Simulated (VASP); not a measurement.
# GaN with LDA: from relaxation to properties

How well does LDA reproduce what experiment finds for GaN? The cell is relaxed first, and properties follow on it. The steps: full relaxation (LDA), second relaxation, single point with fields (LDA), bands along the symmetry lines (LDA), total and projected DOS (LDA), vibrations at Γ (LDA), independent-particle dielectric function (LDA), bands along the symmetry lines (LDA + SOC), band structure (HSE06) and band structure (TB-mBJ). The start is a cell from a database of measured crystal structures.

Method: LDA; plane waves and PAW (Ga_d, N), in the first sound run; inputs show where later runs differ, in VASP 6.6.1.

**Measured values to reproduce.**

For GaN, wurtzite (bulk w-GaN, literature), “Vacancy defect in bulk and at (10overline10) surface of GaN: A combined first-principles theoretical and experimental analysis” (2017, arxiv:1710.05670) quotes earlier work: lattice constant a (a, Expt. column of Table I) 3.189 Å; lattice constant c (c, Expt. column of Table I) 5.186 Å.

“Studying electronic properties in GaN without electrical contacts using γ-γ vs e−-γ Perturbed Angular Correlations” (2019, pmc:6823545) quotes from earlier work for GaN, wurtzite (bulk crystal): band gap (direct gap at Gamma, earlier experiment) 3.503 ± 0.005 eV [Cited literature value; temperature and sample not stated].

For GaN, wurtzite (literature value used as model input), “Temperature dependent photon emission spectra of free excitons in phonon field of GaN” (2005, arxiv:cond-mat/0501724) quotes earlier work: static dielectric constant (low-frequency dielectric constant, quoted measured value) 8.9 [literature value used as a model input; the paper later calls it measured; direction and …].

For GaN, wurtzite ((0001) GaN substrate, no acoustic wave, 300 K), “Optical phonon modulation in semiconductors by surface acoustic waves” (2016, arxiv:1601.01883) gives, by Raman backscattering, 473 nm excitation: Raman mode (E2(high)) 570 cm⁻¹.

The database entry behind the starting cell differs from later determinations by our own check (about 0.3 % short, ideal inner coordinate), so it need not match the best structure at ambient conditions.

### 1. Set-up

Before any relaxation, the start is as follows. Symmetry: P6_3mc, No. 186, hexagonal system. The conventional cell has a = 3.180 Å, b = 3.180 Å, c = 5.166 Å, α = 90.00°, β = 90.00°, γ = 120.00°. Ga has 4 N at 1.94 to 1.95 Å nearest. Nearest to N lie 4 Ga at 1.94 to 1.95 Å. Farther neighbours and most contacts between anions are not listed.

Coordinates:

```xyz
4
Lattice="3.1800 0.0000 0.0000 -1.5900 2.7540 0.0000 0.0000 0.0000 5.1660" Properties=species:S:1:pos:R:3 pbc="T T T"
Ga    0.0000    1.8360    0.0000
Ga    1.5900    0.9180    2.5830
N     0.0000    1.8360    1.9373
N     1.5900    0.9180    4.5203
```

### 2. Full relaxation (LDA)

Properties are meant for the cell that this level of theory prefers, so cell and atoms are relaxed first (ISIF = 3) until forces and stress are small; EDIFFG sets the threshold. LDA, the lowest rung, knows the local density alone.

File INCAR:

```
SYSTEM = GaN
PREC = Accurate
ENCUT = 520
EDIFF = 1E-06
NELM = 100
ISMEAR = 0
SIGMA = 0.05
LREAL = .FALSE.
ALGO = Normal
GGA = CA
NBANDS = 24
LORBIT = 11
LWAVE = .FALSE.
LCHARG = .FALSE.
KPAR = 4
IBRION = 2
NSW = 60
ISIF = 3
EDIFFG = -0.01
```

File POSCAR:

```
GaN
1.0
    3.1800000000      0.0000000000      0.0000000000
   -1.5900000000      2.7539607840      0.0000000000
    0.0000000000      0.0000000000      5.1660000000
Ga N
2 2
Direct
    0.3333333333      0.6666666667      0.0000000000
    0.6666666667      0.3333333333      0.5000000000
    0.3333333333      0.6666666667      0.3750000000
    0.6666666667      0.3333333333      0.8750000000
```

File KPOINTS:

```
Automatic mesh
0
Gamma
10 10 5
0 0 0
```

PAW data sets: Ga_d and N (LDA family, release 64).

Run with:

```
$ mpirun -np 4 vasp_std
```

What it wrote:

```text
[banner, memory and clock lines left out]
running    4 mpi-ranks, on    1 nodes
 distrk:  each k-point on    1 cores,    4 groups
 distr:  one band on    1 cores,    1 groups

 POSCAR found type information on POSCAR GaN
 POSCAR found :  2 types and       4 ions
 LDA part: xc-table for (Slater(with rela. corr.)+CA(PZ))
 , standard interpolation
 POSCAR, INCAR and KPOINTS ok, starting setup
 FFT: planning ... GRIDC
 FFT: planning ... GRID_SOFT
 FFT: planning ... GRID
 WAVECAR not read
 entering main loop
       N       E                     dE             d eps       ncg     rms          rms(c)
DAV:   1     0.268472516482E+03    0.26847E+03   -0.18164E+04  2168   0.280E+03
DAV:   2     0.330934692527E+00   -0.26814E+03   -0.25662E+03  2288   0.513E+02
DAV:   3    -0.310454090777E+02   -0.31376E+02   -0.31122E+02  2376   0.141E+02
DAV:   4    -0.319622502921E+02   -0.91684E+00   -0.91494E+00  2536   0.271E+01
DAV:   5    -0.319796927973E+02   -0.17443E-01   -0.17428E-01  2456   0.327E+00    0.107E+01
DAV:   6    -0.279271724397E+02    0.40525E+01   -0.12859E+01  3480   0.541E+01    0.314E+00
DAV:   7    -0.279611974935E+02   -0.34025E-01   -0.13380E+00  2224   0.900E+00    0.258E+00
DAV:   8    -0.279232548875E+02    0.37943E-01   -0.28672E-01  3400   0.600E+00    0.113E+00
DAV:   9    -0.279003344002E+02    0.22920E-01   -0.82822E-02  3376   0.450E+00    0.341E-01
DAV:  10    -0.279010700088E+02   -0.73561E-03   -0.58418E-03  2240   0.584E-01    0.137E-01
DAV:  11    -0.279008537748E+02    0.21623E-03   -0.13080E-03  3192   0.659E-01    0.516E-02
DAV:  12    -0.279008690616E+02   -0.15287E-04   -0.13677E-04  2192   0.769E-02    0.663E-02
DAV:  13    -0.279008662909E+02    0.27707E-05   -0.20210E-06  2328   0.174E-02    0.643E-02
DAV:  14    -0.279008545997E+02    0.11691E-04   -0.10626E-05  2472   0.383E-02    0.399E-02
DAV:  15    -0.279008525877E+02    0.20120E-05   -0.32200E-06  1824   0.131E-02    0.310E-02
DAV:  16    -0.279008498160E+02    0.27717E-05   -0.28778E-06  2200   0.172E-02    0.201E-02
DAV:  17    -0.279008484571E+02    0.13589E-05   -0.35613E-06  2120   0.197E-02    0.507E-03
DAV:  18    -0.279008485317E+02   -0.74582E-07   -0.12282E-06  1440   0.683E-03
   1 F= -.27900849E+02 E0= -.27900849E+02  d E =-.279008E+02
 curvature:   0.00 expect dE= 0.000E+00 dE for cont linesearch  0.000E+00
 trial: gam= 0.00000 g(F)=  0.315E-02 g(S)=  0.366E-01 ort = 0.000E+00 (trialstep = 0.100E+01)
 search vector abs. value=  0.397E-01
 bond charge predicted
       N       E                     dE             d eps       ncg     rms          rms(c)
DAV:   1    -0.282578442034E+02   -0.35700E+00   -0.57592E+00  2592   0.485E+01    0.374E+00
DAV:   2    -0.279834201091E+02    0.27442E+00   -0.79721E-01  2552   0.209E+01    0.172E+00
DAV:   3    -0.279079965814E+02    0.75424E-01   -0.14553E-01  3304   0.777E+00    0.398E-01
DAV:   4    -0.279048898087E+02    0.31068E-02   -0.30808E-02  2040   0.140E+00    0.262E-01
DAV:   5    -0.279012392546E+02    0.36506E-02   -0.33302E-03  3328   0.607E-01    0.541E-02
DAV:   6    -0.279010896915E+02    0.14956E-03   -0.62037E-04  2296   0.343E-01    0.369E-02
DAV:   7    -0.279010864749E+02    0.32166E-05   -0.42939E-05  2944   0.506E-02    0.201E-02
DAV:   8    -0.279010834841E+02    0.29908E-05   -0.90245E-06  2104   0.307E-02    0.580E-03
DAV:   9    -0.279010833790E+02    0.10511E-06   -0.70433E-07  1224   0.176E-02
   2 F= -.27901083E+02 E0= -.27901083E+02  d E =-.234847E-03
 trial-energy change:   -0.000235  1 .order    0.000748   -0.039726    0.041223
 step:   0.5090(harm=  0.4908)  dis= 0.00314  next Energy=   -27.911088 (dE=-0.102E-01)
 bond charge predicted
       N       E                     dE             d eps       ncg     rms          rms(c)
DAV:   1    -0.279943398054E+02   -0.93256E-01   -0.14312E+00  2520   0.254E+01    0.179E+00
DAV:   2    -0.279319026616E+02    0.62437E-01   -0.19370E-01  2664   0.100E+01    0.858E-01
DAV:   3    -0.279126279031E+02    0.19275E-01   -0.37422E-02  3200   0.431E+00    0.180E-01
DAV:   4    -0.279120952644E+02    0.53264E-03   -0.89491E-03  2048   0.735E-01    0.141E-01
DAV:   5    -0.279113991724E+02    0.69609E-03   -0.47745E-04  3160   0.216E-01    0.714E-02
DAV:   6    -0.279111541826E+02    0.24499E-03   -0.26166E-04  2528   0.236E-01    0.140E-02
DAV:   7    -0.279111526006E+02    0.15820E-05   -0.17435E-05  2784   0.570E-02    0.373E-03
DAV:   8    -0.279111526158E+02   -0.15225E-07   -0.23713E-06  1968   0.172E-02
   3 F= -.27911153E+02 E0= -.27911153E+02  d E =-.103041E-01
 curvature:  -0.25 expect dE=-0.576E-05 dE for cont linesearch -0.821E-07
 trial: gam= 0.00349 g(F)=  0.191E-04 g(S)=  0.437E-05 ort =-0.115E-03 (trialstep = 0.902E+00)
 search vector abs. value=  0.232E-04
 reached required accuracy - stopping structural energy minimisation
```

It took 52 s on 4 MPI ranks of AMD EPYC 7R43, shared host; peak memory 0.55 GiB.

Lines that name or quote the potential files are left out of all logs, and their timing lines are given in words.

OUTCAR, selected parts (step 2):

```text
ion  position               nearest neighbor table
   1  0.333  0.667  0.000-   3 1.94   4 1.95   4 1.95   4 1.95
   2  0.667  0.333  0.500-   4 1.94   3 1.95   3 1.95   3 1.95
   3  0.333  0.667  0.375-   1 1.94   2 1.95   2 1.95   2 1.95
   4  0.667  0.333  0.875-   2 1.94   1 1.95   1 1.95   1 1.95

  LATTYP: Found a hexagonal cell.
 ALAT       =     3.1800000000
 C/A-ratio  =     1.6245283019

 Subroutine GETGRP returns: Found 12 space group operations
 (whereof  6 operations were pure point group operations)

The static configuration has the point symmetry C_3v.
 The point group associated with its full space group is C_6v.

 Found     42 irreducible k-points:

   k-points           NKPTS =     42   k-points in BZ     NKDIM =     42   number of bands    NBANDS=     24

   dimension x,y,z NGX =    24 NGY =   24 NGZ =   40
   dimension x,y,z NGXF=    48 NGYF=   48 NGZF=   80

   ENCUT  =  520.0 eV  38.22 Ry    6.18 a.u.   5.91  5.91  9.61*2*pi/ulx,y,z

   NELECT =      36.0000    total number of electrons

 k-points in reciprocal lattice and weights: Automatic mesh
   0.00000000  0.00000000  0.00000000       0.002
   0.10000000  0.00000000  0.00000000       0.012
   0.20000000  0.00000000  0.00000000       0.012
   0.30000000  0.00000000  0.00000000       0.012
   0.40000000 -0.00000000  0.00000000       0.012
   0.50000000  0.00000000  0.00000000       0.006
   0.10000000  0.10000000  0.00000000       0.012
   0.20000000  0.10000000  0.00000000       0.024
   0.30000000  0.10000000  0.00000000       0.024
[...]
0.40000000  0.20000000  0.40000000       0.024
   0.30000000  0.30000000  0.40000000       0.024

 average (electrostatic) potential at core
       1 -64.4159       2 -64.4159       3 -61.6759       4 -61.6759

 E-fermi :   5.6676

 k-point     1 :       0.0000    0.0000    0.0000
  band No.  band energies     occupation
    ...
     14       4.3035      2.00000
     15       4.3035      2.00000
     16       5.3239      2.00000
     17       5.3809      2.00000
     18       5.3810      2.00000
     19       7.4880      0.00000
     20       9.7314      0.00000
     21      14.5628      0.00000
     22      15.2528      0.00000
     23      15.2528      0.00000
    ...

 k-point     2 :       0.1000    0.0000    0.0000
  band No.  band energies     occupation
    ...
     14       3.5663      2.00000
     15       4.0879      2.00000
     16       4.5700      2.00000
     17       5.2210      2.00000
     18       5.2875      2.00000
     19       8.2114      0.00000
     20      10.3329      0.00000
     21      14.2350      0.00000
     22      14.6322      0.00000
     23      15.5156      0.00000
    ...

 k-point     3 :       0.2000    0.0000    0.0000
  band No.  band energies     occupation
    ...
     14       2.0293      2.00000
     15       3.1990      2.00000
     16       3.5874      2.00000
     17       4.8873      2.00000
     18       5.0260      2.00000
     19       9.3010      0.00000
     20      11.2449      0.00000
     21      13.1380      0.00000
     22      14.1030      0.00000
     23      15.6390      0.00000
    ...

  Total        0.0096766      0.0096766      0.0132219      0.0000000      0.0000000      0.0000000
  in kB        0.3488346      0.3488346      0.4766417      0.0000000      0.0000000      0.0000000
  external PRESSURE =       0.3914370 kB  Pullay stress =       0.0000000 kB

  energy-cutoff  :      520.00
  volume of cell :       44.44
      direct lattice vectors                 reciprocal lattice vectors
     3.157209637  0.000000000 -0.000000000     0.316735382  0.182867258  0.000000000
    -1.578604819  2.734223751  0.000000000    -0.000000000  0.365734516 -0.000000000
    -0.000000000  0.000000000  5.148446360     0.000000000  0.000000000  0.194233353

 POSITION                                       TOTAL-FORCE (eV/Angst)
 -----------------------------------------------------------------------------------
     -0.00000      1.82282      5.14534         0.000000     -0.000000     -0.009954
      1.57860      0.91141      2.57112         0.000000     -0.000000     -0.009954
     -0.00000      1.82282      1.93377        -0.000000      0.000000      0.009954
      1.57860      0.91141      4.50800        -0.000000      0.000000      0.009954
 -----------------------------------------------------------------------------------
    total drift:                               -0.000001     -0.000001      0.001128

  FREE ENERGIE OF THE ION-ELECTRON SYSTEM (eV)
  ---------------------------------------------------
  free  energy   TOTEN  =       -27.9111526158 eV

  energy  without entropy=      -27.9111526158  energy(sigma->0) =      -27.91115262

 reached required accuracy - stopping structural energy minimisation

 total charge
# of ion       s       p       d       tot
------------------------------------------
    1        0.801   0.942  10.195  11.939
    2        0.801   0.942  10.195  11.939
    3        1.208   2.511   0.000   3.719
    4        1.208   2.511   0.000   3.719
--------------------------------------------------
tot          4.019   6.907  20.390  31.316

[... 3 further parts left out ...]
```

The gap is read on the k-mesh alone, so it is an upper bound where the band edges lie off the mesh. The run keeps the 12 symmetry operations of its start, so it cannot find a distortion of lower symmetry.

Relaxation path:

```tsv
step	energy less that of the first step (eV)	largest force (eV/Å)	pressure (GPa)	volume (Å³)
1	0.0000	0.1278	-3.41	45.24
2	-0.0002	0.1148	3.71	43.68
3	-0.0103	0.0100	0.04	44.44
```

```tsv
conventional cell, symmetrised	before	after	change
a (Å)	3.180	3.157	-0.7 %
b (Å)	3.180	3.157	-0.7 %
c (Å)	5.166	5.148	-0.3 %
volume (Å³/atom)	11.31	11.11	-1.8 %
```

Final coordinates:

```xyz
4
Lattice="3.1572 0.0000 0.0000 -1.5786 2.7342 0.0000 0.0000 0.0000 5.1484" Properties=species:S:1:pos:R:3 pbc="T T T"
Ga    0.0000    1.8228   -0.0031
Ga    1.5786    0.9114    2.5711
N     0.0000    1.8228    1.9338
N     1.5786    0.9114    4.5080
```

Numbers from this step:

```
electrons                       : 36
bands                           : 24
irreducible k-points            : 42
symmetry operations             : 12
free energy (TOTEN)             : -27.91 eV
Fermi energy                    : 5.668 eV
pressure                        : 0.03914 GPa
metallic                        : no
valence top at k                : 0, 0, 0
conduction bottom at k          : 0, 0, 0
least direct gap at k           : 0, 0, 0
SCF cycles over all ionic steps : 35
gap on the k-mesh               : 2.107 eV
least direct gap on the k-mesh  : 2.107 eV
```

It ends with a largest force of 0.010 eV/Å and a pressure of 0.04 GPa. The volume lies -1.8 % from that of the database's start, which holds the thermal and zero-point expansion of its experiment.

### 3. Second relaxation

A relaxation keeps the plane waves of the cell it began with, so it is repeated from the new cell, on a basis made for it.

INCAR is that of step 2.

File POSCAR:

```
GaN
1.0
    3.1572096375      0.0000000000      0.0000000000
   -1.5786048187      2.7342237511      0.0000000000
    0.0000000000      0.0000000000      5.1484463603
Ga N
2 2
Direct
    0.3333333333      0.6666666667      0.9993965707
    0.6666666667      0.3333333333      0.4993965707
    0.3333333333      0.6666666667      0.3756034293
    0.6666666667      0.3333333333      0.8756034293
```

KPOINTS is that of step 2.

Run with:

```
$ mpirun -np 4 vasp_std
```

What it wrote:

```text
[... set-up lines as in an earlier step ...]
 entering main loop
       N       E                     dE             d eps       ncg     rms          rms(c)
DAV:   1     0.272534346358E+03    0.27253E+03   -0.18258E+04  2120   0.284E+03
DAV:   2     0.805653259293E+00   -0.27173E+03   -0.26060E+03  2248   0.514E+02
DAV:   3    -0.311555040137E+02   -0.31961E+02   -0.31688E+02  2424   0.143E+02
DAV:   4    -0.320424876237E+02   -0.88698E+00   -0.88571E+00  2456   0.267E+01
DAV:   5    -0.320592640839E+02   -0.16776E-01   -0.16768E-01  2440   0.332E+00    0.108E+01
DAV:   6    -0.279334917865E+02    0.41258E+01   -0.12844E+01  3504   0.549E+01    0.315E+00
DAV:   7    -0.279713727680E+02   -0.37881E-01   -0.13900E+00  2248   0.899E+00    0.259E+00
DAV:   8    -0.279342557973E+02    0.37117E-01   -0.28896E-01  3424   0.627E+00    0.115E+00
DAV:   9    -0.279101869892E+02    0.24069E-01   -0.88864E-02  3400   0.472E+00    0.328E-01
DAV:  10    -0.279110358157E+02   -0.84883E-03   -0.56387E-03  2264   0.625E-01    0.141E-01
DAV:  11    -0.279107333515E+02    0.30246E-03   -0.15697E-03  3208   0.723E-01    0.445E-02
DAV:  12    -0.279107510940E+02   -0.17742E-04   -0.17130E-04  2160   0.854E-02    0.576E-02
DAV:  13    -0.279107594436E+02   -0.83496E-05   -0.55724E-06  2880   0.165E-02    0.685E-02
DAV:  14    -0.279107473003E+02    0.12143E-04   -0.64491E-06  2344   0.399E-02    0.505E-02
DAV:  15    -0.279107427481E+02    0.45523E-05   -0.26795E-06  1944   0.146E-02    0.415E-02
DAV:  16    -0.279107368856E+02    0.58625E-05   -0.68891E-06  2760   0.210E-02    0.227E-02
DAV:  17    -0.279107349153E+02    0.19704E-05   -0.27698E-06  2064   0.181E-02    0.120E-02
DAV:  18    -0.279107342367E+02    0.67852E-06   -0.24734E-06  1496   0.140E-02
   1 F= -.27910734E+02 E0= -.27910734E+02  d E =-.279107E+02
 curvature:   0.00 expect dE= 0.000E+00 dE for cont linesearch  0.000E+00
 trial: gam= 0.00000 g(F)=  0.187E-04 g(S)=  0.149E-05 ort = 0.000E+00 (trialstep = 0.100E+01)
 search vector abs. value=  0.202E-04
 reached required accuracy - stopping structural energy minimisation
```

Run time: 27 s. Hardware: 4 MPI ranks; peak memory 0.5 GiB.

OUTCAR, selected parts (step 3):

```text
  LATTYP: Found a hexagonal cell.
 ALAT       =     3.1572096375
 C/A-ratio  =     1.6306951237

 Found     42 irreducible k-points:

   ENCUT  =  520.0 eV  38.22 Ry    6.18 a.u.   5.87  5.87  9.57*2*pi/ulx,y,z

   NELECT =      36.0000    total number of electrons

 E-fermi :   5.6676

 k-point     1 :       0.0000    0.0000    0.0000
  band No.  band energies     occupation
    ...
     14       4.3037      2.00000
     15       4.3037      2.00000
     16       5.3241      2.00000
     17       5.3812      2.00000
     18       5.3812      2.00000
     19       7.4881      0.00000
     20       9.7314      0.00000
     21      14.5634      0.00000
     22      15.2528      0.00000
     23      15.2528      0.00000
    ...

 k-point     2 :       0.1000    0.0000    0.0000
  band No.  band energies     occupation
    ...
     14       3.5664      2.00000
     15       4.0880      2.00000
     16       4.5701      2.00000
     17       5.2211      2.00000
     18       5.2877      2.00000
     19       8.2116      0.00000
     20      10.3329      0.00000
     21      14.2352      0.00000
     22      14.6323      0.00000
     23      15.5155      0.00000
    ...

  Total        0.0050336      0.0050336      0.0085204      0.0000000     -0.0000000      0.0000000
  in kB        0.1814573      0.1814573      0.3071554      0.0000000     -0.0000000      0.0000000
  external PRESSURE =       0.2233567 kB  Pullay stress =       0.0000000 kB

  energy-cutoff  :      520.00
  volume of cell :       44.44
      direct lattice vectors                 reciprocal lattice vectors
     3.157209637  0.000000000  0.000000000     0.316735382  0.182867258  0.000000000
    -1.578604819  2.734223751  0.000000000     0.000000000  0.365734516  0.000000000
     0.000000000  0.000000000  5.148446360     0.000000000  0.000000000  0.194233353

 POSITION                                       TOTAL-FORCE (eV/Angst)
 -----------------------------------------------------------------------------------
     -0.00000      1.82282      5.14534        -0.000000     -0.000000     -0.009855
      1.57860      0.91141      2.57112         0.000000      0.000000     -0.009855
     -0.00000      1.82282      1.93377         0.000000     -0.000000      0.009855
      1.57860      0.91141      4.50800         0.000000     -0.000000      0.009855
 -----------------------------------------------------------------------------------
    total drift:                               -0.000001     -0.000001      0.000610

  FREE ENERGIE OF THE ION-ELECTRON SYSTEM (eV)
  ---------------------------------------------------
  free  energy   TOTEN  =       -27.9107342367 eV

  energy  without entropy=      -27.9107342367  energy(sigma->0) =      -27.91073424

 total charge
# of ion       s       p       d       tot
------------------------------------------
    1        0.801   0.942  10.195  11.939
    2        0.801   0.942  10.195  11.939
    3        1.209   2.511   0.000   3.720
    4        1.209   2.511   0.000   3.720
--------------------------------------------------
tot          4.020   6.907  20.390  31.317

[... 5 parts as in an earlier step ...]

[... 7 further parts left out ...]
```

Little changed from the start: no atom moved by 0.005 Å and no cell edge by 0.1 %.

This step gave:

```yaml
pressure: 0.02234 GPa
scf_cycles_over_all_ionic_steps: 18
```

It ends with a largest force of 0.010 eV/Å and a pressure of 0.02 GPa. The volume moved by under 0.01 %: the run met its threshold at the first step.

(Continued in part 2 of 8.)

[Lines on the potential files, build, host, timing and source positions are cut from VASP's logs without a mark.]

[Logs are printed without paths, hosts, clocks, repeated set-up lines and the standing remarks that a program may print on its own settings, such as how far it seeks lower states.]

[Hosts, paths, dates, database ids (printed as entryN), source tags and the programs' standing remarks are cut or masked in the printed files.]

[A measured line is paired with the nearest computed mode of its activity, which favours agreement.]

[In band tables of VASP the shares of atoms and orbitals are scaled to a sum of 1 inside the atoms' spheres.]
